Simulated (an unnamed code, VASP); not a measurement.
# Pd (fcc): VASP beside the unnamed code

Aim: how closely do two programs agree when they are given the same cell, functional and k mesh? The cell is taken from a series of runs on this material, whose earlier steps may have relaxed, scaled, displaced or heated it; both programs get it as it stands.

Method: plane waves, with VASP 6.6.1 beside it; HSE06, in the unnamed code.

## Step 1: The structure

It takes space group Fm-3m (No. 225, cubic). Conventional cell: a = 3.944 Å, b = 3.944 Å, c = 3.944 Å, α = 90.00°, β = 90.00°, γ = 90.00°. Nearest to Pd lie 12 Pd at 2.79 Å.

## Step 2: unnamed code: single point, HSE06

The unnamed code runs on its default PAW (the set named soft_2) files.

A single point takes one fixed geometry, so differences don't come from the geometry; what else differs is listed under the comparison.

input.yaml reads:

```yaml
crystal:
  lattice:
    - [0.0, 1.9717802916, 1.9717802916]
    - [1.9717802916, 0.0, 1.9717802916]
    - [1.9717802916, 1.9717802916, 0.0]
  atoms:
    - { symbol: Pd, position: [0.0, 0.0, 0.0] }
basis:
  ecutwfc: 420
  xc_grid: 2
hamiltonian:
  xc: hse06
kpoints:
  mp_grid: { grid: [10, 10, 10] }
scf:
  occupations: { method: fermi_dirac, width: 0.05 }
  max_iter: 150
output:
  forces: true
  stress: true
checkpoint:
  write: "../hse06.run"
  compress: false
  write_wavefunctions: false
  write_every: 100000
```

Launch:

```
dft run input.yaml --threads 4 --pin off --max-ram 9420MiB --backend cpu --events-out ev --progress --plain --runs-dir out
```

Numbers of over 12 decimals in the logs are rounded to 6 here.

Log:

```text
Warning: output.stress: scf.convergence.dr2_threshold = 1e-7 eV (the SCF's general default) is looser than the 1e-10 eV advised for a printed stress (1e-10 eV for each atom of the cell: 1). What an SCF threshold leaves in a stress goes as its square root, and in the free energy as the threshold itself, and one threshold admits the most on a small cell: [figures from the program's tests cut] Set scf.convergence.dr2_threshold to 1e-10 eV or tighter. The threshold is an SCF's pass mark: one that does not reach it within its budget of iterations ends unconverged, or closes short of it on a stop that the run arms, and scf.convergence.dr2_threshold's page says what that costs each kind of run
Warning: output.stress: scf.exx.energy_threshold = 1e-6 eV is looser than the 1e-8 eV advised for a stress under a hybrid functional (1e-8 eV for each atom of the cell: 1). Every SCF of the exchange loop can meet its threshold on dr2 while the loop round them stops early: no threshold on dr2 bounds what that leaves in the stress. Set scf.exx.energy_threshold to 1e-8 eV or tighter. The threshold is the loop's pass mark: a loop that does not reach it within its budget of cycles ends unconverged, and scf.exx.energy_threshold's page has the law
Engine: dft, aarch64-unknown-linux-gnu
Pseudopotentials: kind: paw
Pseudopotential: Pd, paw, valence charge 18, recommended cutoff 420 eV (normal), Pd.paw
Functional definition: HSE06
  parameter a = 0.25
  parameter omega = 0.11/bohr
  exchange = pbe_x - a*pbe_x_sr(omega) + a*exact_x_sr(omega)
  correlation = pbe_c
Crystal: 1 atoms, lattice volume = 15.332 Å³
Basis set: ecut = 420 eV, 307 PW (Γ), exchange–correlation on 40×40×40 points (8 copies of the dense FFT grid, shifted against one another)
Bands: 13, of which v1, the nominal top of the filled ones, is band 9 counted from 1 (8 counted from 0)
Symmetry: 48 space group operations
Space group: Fm-3m (ITA 225), of the structure as read, at distance tolerance 2.5e-5 Å
k-points: 47 of 1000
Non-local potential: Pd, projectors of the file, l = 0: 2, l = 1: 2, l = 2: 2, l = 3: 1
PAW form: soft (Blöchl's): semilocal exchange-correlation on the pseudo side does not see the compensation charge
PAW frozen core: Pd, regenerated for the run's functional, and the local potential with it (the file was generated under x = pbe(κ = 0.804, μ = 0.219515), c = pbe(β = 0.066725))
PAW one-centre angular grid: Pd, 590 points (default); XC on 64 Gauss nodes
Initial density: superposition of atomic densities (neutral atoms: chi_scale 0, normalization atom), corrected by the library's trained network
Initial wavefunctions: pseudopotential atomic-orbital guess
Functional: x = pbe(κ = 0.804, μ = 0.219515), c = pbe(β = 0.066725), warm-up for x = pbe(κ = 0.804, μ = 0.219515) + 0.25 (exact − pbe) at short range (hse, ω = 0.207870 Å⁻¹), c = pbe(β = 0.066725); HSE06 as pw.x's `hse` composes it (authors' and Libxc's form: `xc: wpbeh`)
SCF iter   1: F=—  HF=-6972.869414 eV  |F-HF|=—  |Δ(HF+E_count)|=         —  Δρ=3.20e-3  dr2=4.37e-4  ethr=1.77e-3  ⟨swp⟩=7.7  Hψ=2749  notcnv=0
preconditioner: auto → none  [metal: Δε(μ)=0.034 eV  Ē_g=13.869 eV  σ=0.050 eV  W_gap=0.17  n_scr=8 (ndim 8)  ℏωp=30.0 eV  f_vac=0.000  D(μ)=1.90/eV (n_scr^D=26)  sad-step TF]
SCF iter   2: F=—  HF=-6972.869687 eV  |F-HF|=—  |Δ(HF+E_count)|=   2.73e-4  Δρ=1.77e-3  dr2=1.42e-4  ethr=2.43e-6  ⟨swp⟩=3.3  Hψ=1458  notcnv=0  defer=3
iter 3 solved again at ethr=1.22e-8 eV; its pass at ethr=7.90e-7 eV (dr2=2.19e-6 eV) is discarded
SCF iter   3: F=—  HF=-6972.869777 eV  |F-HF|=—  |Δ(HF+E_count)|=   8.98e-5  Δρ=1.30e-4  dr2=2.24e-6  ethr=1.22e-8  ⟨swp⟩=2.1  Hψ=2125  notcnv=0  defer=2
SCF iter   4: F=—  HF=-6972.869777 eV  |F-HF|=—  |Δ(HF+E_count)|=   4.81e-7  Δρ=1.22e-4  dr2=1.81e-6  ethr=1.22e-8  ⟨swp⟩=3.0  Hψ=1357  notcnv=0  defer=2
SCF iter   5: F=—  HF=-6972.869777 eV  |F-HF|=—  |Δ(HF+E_count)|=   3.98e-7  Δρ=4.10e-5  dr2=2.04e-7  ethr=1.00e-8  ⟨swp⟩=2.1  Hψ=1062  notcnv=0  defer=2
SCF iter   6: F=—  HF=-6972.869777 eV  |F-HF|=—  |Δ(HF+E_count)|=   4.60e-8  Δρ=6.80e-6  dr2=5.28e-9  ethr=1.13e-9  ⟨swp⟩=3.0  Hψ=1139  notcnv=0  defer=2
SCF iter   7: F=-6972.869777 eV  HF=-6972.869777 eV  |F-HF|=5.09e-11  |Δ(HF+E_count)|=   1.09e-9  Δρ=7.42e-7  dr2=6.22e-11  ethr=2.94e-11  ⟨swp⟩=3.0  Hψ=1289  notcnv=0  defer=1
SCF 1 converged in 7 iterations: F = -6972.869777 eV  dr2 = 6.22e-11
  greatest PAW one-centre occupation: 0.999 electrons in one spin orbital (limit 2), on the Pd atom at site 0 (counted from 0), in its partial waves of l = 0
Initial density: handed on by an earlier stage of this run
Initial wavefunctions: those handed on with the density
Functional: x = pbe(κ = 0.804, μ = 0.219515) + 0.25 (exact − pbe) at short range (hse, ω = 0.207870 Å⁻¹), c = pbe(β = 0.066725); HSE06 as pw.x's `hse` composes it (authors' and Libxc's form: `xc: wpbeh`)
Exchange kernel: α = 0.2500, screened, ω = 0.2079 Å⁻¹, Wigner–Seitz truncation, v(0) = 1046.9082 eV·Å³, q-mesh 10×10×10, nearest image of the exchange supercell L = 27.89 Å, pair-density grid 12×12×12, without the augmentation charges, whose exchange is taken in its separable form by FFT convolution over the k-point mesh (sized by the pseudopotential files, 16×16×16 at the most), smooth part of the exact exchange by density-matrix convolution
Frozen-core exchange: fock
iter 1 solved again at ethr=2.06e-4 eV; its pass at ethr=1.00e-1 eV (dr2=3.71e-2 eV) is discarded
SCF iter   1: F=—  HF=-6975.242240 eV  |F-HF|=—  |Δ(HF+E_count)|=         —  Δρ=1.70e-2  dr2=4.19e-2  ethr=2.06e-4  ⟨swp⟩=3.1  Hψ=2508  notcnv=0
preconditioner: auto → none  [metal: Δε(μ)=0.064 eV  Ē_g=15.694 eV  σ=0.050 eV  W_gap=0.31  n_scr=8 (ndim 8)  ℏωp=30.0 eV  f_vac=0.000  D(μ)=1.29/eV (n_scr^D=14)]
SCF iter   2: F=—  HF=-6975.231822 eV  |F-HF|=—  |Δ(HF+E_count)|=   1.04e-2  Δρ=8.32e-3  dr2=6.76e-3  ethr=2.06e-4  ⟨swp⟩=3.0  Hψ=1485  notcnv=0
SCF iter   3: F=—  HF=-6975.238953 eV  |F-HF|=—  |Δ(HF+E_count)|=   7.13e-3  Δρ=5.00e-3  dr2=2.53e-3  ethr=2.80e-5  ⟨swp⟩=3.0  Hψ=1311  notcnv=0
SCF iter   4: F=—  HF=-6975.238198 eV  |F-HF|=—  |Δ(HF+E_count)|=   7.55e-4  Δρ=1.81e-3  dr2=3.45e-4  ethr=1.14e-5  ⟨swp⟩=2.0  Hψ=1050  notcnv=0
SCF iter   5: F=—  HF=-6975.238814 eV  |F-HF|=—  |Δ(HF+E_count)|=   6.16e-4  Δρ=1.22e-3  dr2=2.38e-4  ethr=9.40e-7  ⟨swp⟩=3.0  Hψ=1247  notcnv=0
SCF iter   6: F=-6975.238750 eV  HF=-6975.238750 eV  |F-HF|=1.47e-7  |Δ(HF+E_count)|=   6.42e-5  Δρ=1.28e-4  dr2=2.99e-6  ethr=9.40e-7  ⟨swp⟩=3.0  Hψ=1275  notcnv=0
SCF 2 stopped early in 6 iterations: F = -6975.238750 eV  dr2 = 2.99e-6
  greatest PAW one-centre occupation: 1.001 electrons in one spin orbital (limit 2), on the Pd atom at site 0 (counted from 0), in its partial waves of l = 0
hybrid outer 1: dexx = +1.150e-2 eV, tail = 4.33e-5 eV
Exchange kernel: α = 0.2500, screened, ω = 0.2079 Å⁻¹, Wigner–Seitz truncation, v(0) = 1046.9082 eV·Å³, q-mesh 10×10×10, nearest image of the exchange supercell L = 27.89 Å, pair-density grid 12×12×12, without the augmentation charges, whose exchange is taken in its separable form by FFT convolution over the k-point mesh (sized by the pseudopotential files, 16×16×16 at the most), smooth part of the exact exchange by density-matrix convolution
Frozen-core exchange: fock
SCF iter   1: F=—  HF=-6975.239074 eV  |F-HF|=—  |Δ(HF+E_count)|=         —  Δρ=2.86e-4  dr2=9.20e-6  ethr=1.20e-6  ⟨swp⟩=3.6  Hψ=1481  notcnv=0
preconditioner: auto → none  [metal: Δε(μ)=0.110 eV  Ē_g=15.623 eV  σ=0.050 eV  W_gap=0.50  n_scr=8 (ndim 8)  ℏωp=30.0 eV  f_vac=0.000  D(μ)=1.17/eV (n_scr^D=14)]
SCF iter   2: F=—  HF=-6975.239072 eV  |F-HF|=—  |Δ(HF+E_count)|=   2.16e-6  Δρ=6.68e-5  dr2=3.02e-7  ethr=4.15e-8  ⟨swp⟩=3.0  Hψ=1276  notcnv=0
SCF iter   3: F=—  HF=-6975.239073 eV  |F-HF|=—  |Δ(HF+E_count)|=   7.74e-7  Δρ=3.12e-5  dr2=1.23e-7  ethr=6.97e-10  ⟨swp⟩=3.1  Hψ=1398  notcnv=0  defer=1
SCF iter   4: F=-6975.239073 eV  HF=-6975.239073 eV  |F-HF|=1.45e-10  |Δ(HF+E_count)|=   3.16e-8  Δρ=1.72e-6  dr2=7.41e-9  ethr=5.34e-10  ⟨swp⟩=3.0  Hψ=1224  notcnv=0
SCF 3 converged in 4 iterations: F = -6975.239073 eV  dr2 = 7.41e-9
  Residual-converged pass: ⟨swp⟩=3.0  Hψ=1241  notcnv=0  max |occ|·‖R‖ = 2.4e-6 eV (tolerance 2.4e-6 eV)  dr2=7.39e-9  dr2_onsite=1.79e-11  max |Δocc| = 2.6e-11
hybrid outer 2: dexx = +1.441e-6 eV, tail = 5.55e-8 eV, Δε = 3.79e-3 eV (about 1.40e-4 eV left of the loop's levels)
hybrid SCF converged: 2 outer / 10 inner (+7 warm-up), last move |dexx| = 1.44e-6 eV, tail = 5.55e-8 eV
Stability not checked: this state was not tested for a lower state beside it, because the functional holds exact exchange (a hybrid, or Hartree-Fock), whose exchange loop this test does not read (fock_operator; see scf.lower_state_search)
Free energy (F): -6975.239073 eV
Frozen-core exchange: fock
Harris-Foulkes:  -6975.239073 eV  (|F-HF|=1.45e-10)
Internal energy: -6975.228733 eV  (E = F + TS)
E sigma→0 (E₀):  -6975.233903 eV
Entropy (-TS):   -0.010340 eV (-10.340 meV/atom)
Fermi energy:    18.084266 eV
--- Per-component energies (eV) ---
  E_band       = -194.323669
  E_kinetic    = 515.370994
  E_local      = -1809.140230  (includes V_loc(G=0)·N_el)
  E_nonlocal   = 217.924264
  E_hartree    = 735.143739
  E_xc         = -135.010827
  E_vxc        = -167.866879  (∫ρ·V_xc dr)
  E_exx        = -70.734309  (= α·E_x^exact, valence–valence)
  E_paw        = -3716.133657  (= ΣΔE_a)
  E_vpaw       = -279.431764  (= ΣTr[D̂ρ^β])
  E_aug_tail   = 0.000201  (compensation charges beyond the density's cutoff)
  E_ewald      = -2712.092968
  E_core_change = -0.555939  (= ΣΔE_core)
  E_smearing   = -0.010340  (= −TS)
  E_closure    = -0.000001  (closes the sum)
  Σ components = -6975.239073   (vs F -6975.239073, Δ=0.00e0)
--- Forces (eV/Å), atoms counted from 1 ---
  atom   1  Pd    -0.00000000     0.00000000     0.00000000
  max |Σ_I F_I| component: 7.40e-32 eV/Å
--- Stress (GPa, compression-positive) ---
       -4.555454      -0.000000       0.000000
        0.000000      -4.555454      -0.000000
        0.000000      -0.000000      -4.555454
  P = ⅓ Tr σ = -4.5555 GPa (-45.555 kbar)
--- Band table (eV; the first three rows and the last of 47) ---
  k-point 0: bands = [... 5 lower, 14.9604, 14.9604, 14.9604, 16.4333, 16.4333, 36.4856]
  k-point 1: bands = [... 5 lower, 14.8545, 15.0882, 15.0882, 16.3918, 16.3918, 36.8256]
  k-point 2: bands = [... 5 lower, 14.8574, 15.2486, 15.2486, 16.4988, 16.4988, 35.6271]
  k-point 46: bands = [... 5 lower, 13.8218, 15.2911, 16.5736, 18.4921, 26.7482, 29.5121]
  guard bands above this table: 2 of the run's 13 bands. The solve was not asked for them (output.publish_guard_bands: true or output.eigenvalues: true publishes all)
```

The job ended after 76 s (4 threads of Arm Neoverse V2, overloaded host).

The column dr2 measures how far the density is from self-consistency, as an energy; F and HF (Harris–Foulkes) agree once it is small.

The run ends at a pressure of -4.56 GPa.

## Step 3: VASP: single point, HSE06

The same cell, functional, mesh and smearing now go to VASP, with its own data sets.

Lines of VASP's logs that name or quote its potential files are left out.

The run reads the wave functions of an earlier VASP run, which isn't shown here.

INCAR reads:

```
SYSTEM = Pd
PREC = Accurate
ENCUT = 400
EDIFF = 1E-06
NELM = 100
ISMEAR = -1
SIGMA = 0.05
LREAL = .FALSE.
ALGO = Normal
LHFCALC = .TRUE.
AEXX = 0.25
GGA = PE
HFSCREEN = 0.208
LASPH = .TRUE.
NBANDS = 11
PRECFOCK = Fast
LORBIT = 11
LWAVE = .FALSE.
LCHARG = .FALSE.
KPAR = 8
ISIF = 2
```

POSCAR reads:

```
Pd
1.0
    0.0000000000      1.9717802916      1.9717802916
    1.9717802916      0.0000000000      1.9717802916
    1.9717802916      1.9717802916      0.0000000000
Pd
1
Direct
    0.0000000000      0.0000000000      0.0000000000
```

KPOINTS reads:

```
Automatic mesh
0
Gamma
10 10 10
0 0 0
```

PAW data sets: Pd (PBE family, release 64).

Launch:

```
mpirun -np 8 vasp_std
```

Log:

```text
[banner, memory and clock lines left out]
running    8 mpi-ranks, on    1 nodes
 distrk:  each k-point on    1 cores,    8 groups
 distr:  one band on    1 cores,    1 groups

 POSCAR found type information on POSCAR Pd
 POSCAR found :  1 types and       1 ions
|                                                                             |
|           W    W    AA    RRRRR   N    N  II  N    N   GGGG   !!!           |
|           W    W   A  A   R    R  NN   N  II  NN   N  G    G  !!!           |
|           W    W  A    A  R    R  N N  N  II  N N  N  G       !!!           |
|           W WW W  AAAAAA  RRRRR   N  N N  II  N  N N  G  GGG   !            |
|           WW  WW  A    A  R   R   N   NN  II  N   NN  G    G                |
|           W    W  A    A  R    R  N    N  II  N    N   GGGG   !!!           |
|                                                                             |
|     For optimal performance we recommend to set                             |
|       NCORE = 2 up to number-of-cores-per-socket                            |
|     NCORE specifies how many cores store one orbital (NPAR=cpu/NCORE).      |
|     This setting can greatly improve the performance of VASP for DFT.       |
|     The default, NCORE=1 might be grossly inefficient on modern             |
|     multi-core architectures or massively parallel machines. Do your        |
|     Unfortunately you need to use the default for GW and RPA                |
|     calculations (for HF NCORE is supported but not extensively tested      |
|     yet).                                                                   |
|                                                                             |

 LDA part: xc-table for (Slater+PW92), standard interpolation
 found WAVECAR, reading the header
 POSCAR, INCAR and KPOINTS ok, starting setup
 FFT: planning ... GRIDC
 FFT: planning ... GRID_SOFT
 FFT: planning ... GRID
 reading WAVECAR
 the WAVECAR file was read successfully
 initial charge from wavefunction
 entering main loop
       N       E                     dE             d eps       ncg     rms          rms(c)
DAV:   1    -0.601236472585E+01   -0.60124E+01   -0.54640E-01  1435   0.388E+00    0.103E+00
DAV:   2    -0.600948740848E+01    0.28773E-02   -0.21915E-02  1346   0.150E+00    0.703E-01
DAV:   3    -0.600776979180E+01    0.17176E-02   -0.12078E-02  1274   0.911E-01    0.451E-01
DAV:   4    -0.600801758763E+01   -0.24780E-03   -0.81379E-04  1280   0.173E-01    0.280E-01
DAV:   5    -0.600793643944E+01    0.81148E-04   -0.58664E-05  1205   0.856E-02    0.159E-01
DAV:   6    -0.600791550830E+01    0.20931E-04   -0.26802E-05  1232   0.475E-02    0.910E-02
DAV:   7    -0.600790822752E+01    0.72808E-05   -0.72458E-07   688   0.836E-03    0.541E-02
DAV:   8    -0.600790406112E+01    0.41664E-05   -0.54434E-07   652   0.543E-03    0.326E-02
DAV:   9    -0.600790429935E+01   -0.23823E-06   -0.22791E-07   631   0.265E-03
   1 F= -.60079043E+01 E0= -.60026880E+01  d E =-.104326E-01
```

Parts of OUTCAR (step 3):

```text
ion  position               nearest neighbor table
   1  0.000  0.000  0.000-

  LATTYP: Found a face centered cubic cell.
 ALAT       =     3.9435605832

 Subroutine GETGRP returns: Found 48 space group operations
 (whereof 48 operations were pure point group operations)

The static configuration has the point symmetry O_h .

 Found     47 irreducible k-points:

   k-points           NKPTS =     47   k-points in BZ     NKDIM =   1000   number of bands    NBANDS=     11

   dimension x,y,z NGX =    18 NGY =   18 NGZ =   18
   dimension x,y,z NGXF=    36 NGYF=   36 NGZF=   36

   ENCUT  =  400.0 eV  29.40 Ry    5.42 a.u.   4.55  4.55  4.55*2*pi/ulx,y,z

   NELECT =      10.0000    total number of electrons

 k-points in reciprocal lattice and weights: Automatic mesh
   0.00000000  0.00000000  0.00000000       0.001
   0.10000000  0.00000000  0.00000000       0.008
   0.20000000  0.00000000  0.00000000       0.008
   0.30000000  0.00000000  0.00000000       0.008
   0.40000000  0.00000000  0.00000000       0.008
   0.50000000  0.00000000  0.00000000       0.004
   0.10000000  0.10000000  0.00000000       0.006
   0.20000000  0.10000000  0.00000000       0.024
   0.30000000  0.10000000  0.00000000       0.024
[...]
-0.30000000  0.40000000  0.20000000       0.024
  -0.30000000  0.50000000  0.20000000       0.012

  exchange ACFDT corr.  =         0.00000000  see jH, gK, PRB 81, 115126

 average (electrostatic) potential at core
       1 -64.8956

 E-fermi :   8.4214

 k-point     1 :       0.0000    0.0000    0.0000
  band No.  band energies     occupation
    ...
      2       5.3191      2.00000
      3       5.3191      2.00000
      4       5.3191      2.00000
      5       6.7800      2.00000
      6       6.7801      2.00000
      7      27.1434      0.00000
      8      31.8988      0.00000
      9      31.8988      0.00000
     10      31.8988      0.00000
     11      36.8753      0.00000

 k-point     2 :       0.1000    0.0000    0.0000
  band No.  band energies     occupation
    ...
      2       5.2137      2.00000
      3       5.4463      2.00000
      4       5.4463      2.00000
      5       6.7396      2.00000
      6       6.7396      2.00000
      7      27.4630      0.00000
      8      29.8645      0.00000
      9      32.2907      0.00000
     10      32.2907      0.00000
     11      37.4940      0.00000

 k-point     3 :       0.2000    0.0000    0.0000
  band No.  band energies     occupation
    ...
      2       5.2134      2.00000
      3       5.6054      2.00000
      4       5.6054      2.00000
      5       6.8467      2.00000
      6       6.8467      2.00000
      7      26.0692      0.00000
      8      28.3366      0.00000
      9      33.2021      0.00000
     10      33.2021      0.00000
     11      35.7927      0.00000

  Total       -0.4454095     -0.4454095     -0.4454095      0.0000000     -0.0000000      0.0000000
  in kB      -46.5440883    -46.5440883    -46.5440883      0.0000000     -0.0000000      0.0000000
  external PRESSURE =     -46.5440883 kB  Pullay stress =       0.0000000 kB

  energy-cutoff  :      400.00
  volume of cell :       15.33
      direct lattice vectors                 reciprocal lattice vectors
     0.000000000  1.971780292  1.971780292    -0.253577948  0.253577948  0.253577948
     1.971780292  0.000000000  1.971780292     0.253577948 -0.253577948  0.253577948
     1.971780292  1.971780292  0.000000000     0.253577948  0.253577948 -0.253577948

 POSITION                                       TOTAL-FORCE (eV/Angst)
 -----------------------------------------------------------------------------------
      0.00000      0.00000      0.00000         0.000000      0.000000      0.000000
 -----------------------------------------------------------------------------------
    total drift:                               -0.000000     -0.000000     -0.000000

  FREE ENERGIE OF THE ION-ELECTRON SYSTEM (eV)
  ---------------------------------------------------
  free  energy   TOTEN  =        -6.0079042994 eV

  energy  without entropy=       -5.9974716873  energy(sigma->0) =       -6.00268799

 total charge
# of ion       s       p       d       tot
------------------------------------------
    1        0.501   0.395   8.595   9.491

[... 3 further parts left out ...]
```

The k-mesh is coarse for a metal.

The run ends at a pressure of -4.65 GPa.

## Step 4: Differences

Known differences besides the potentials themselves: exact exchange at q = 0 is treated differently, which shows on coarse meshes; VASP keeps PBE cores, the unnamed code makes them for the functional; the data sets hold 18 valence electrons in the unnamed code (on its default PAW (the set named soft_2) files) and 10 in VASP; the cutoff is 420 eV in the unnamed code and 400 eV in VASP; VASP takes a coarser grid for exact exchange (PRECFOCK = Fast). Total energies have different zeros and are not compared.

Compared:

| quantity | unnamed code | VASP | difference |
| --- | --- | --- | --- |
| pressure (GPa) | -4.56 | -4.65 | +0.10 |

## Step 5: Summary of results

- difference in pressure (single point, HSE06): 0.099 GPa

What this shows: The difference in pressure is 0.099 GPa (single point, HSE06), within the 1 GPa picked in this series as the mark of a large difference. The data sets hold unlike numbers of valence electrons (18 in the unnamed code and 10 in VASP), so part of the differences may come from the potentials. How closely two codes agree says nothing of how well the functional describes the real material.

[Lines on the potential files, build, host, timing and source positions are cut from VASP's logs without a mark.]

[Logs are printed without paths, hosts, clocks, repeated set-up lines and the standing remarks that a program may print on its own settings, such as how far it seeks lower states.]

[Hosts, paths, dates, database ids (printed as entryN), source tags and the programs' standing remarks are cut or masked in the printed files.]

[VASP runs that did not converge can be left out without a line of their own.]
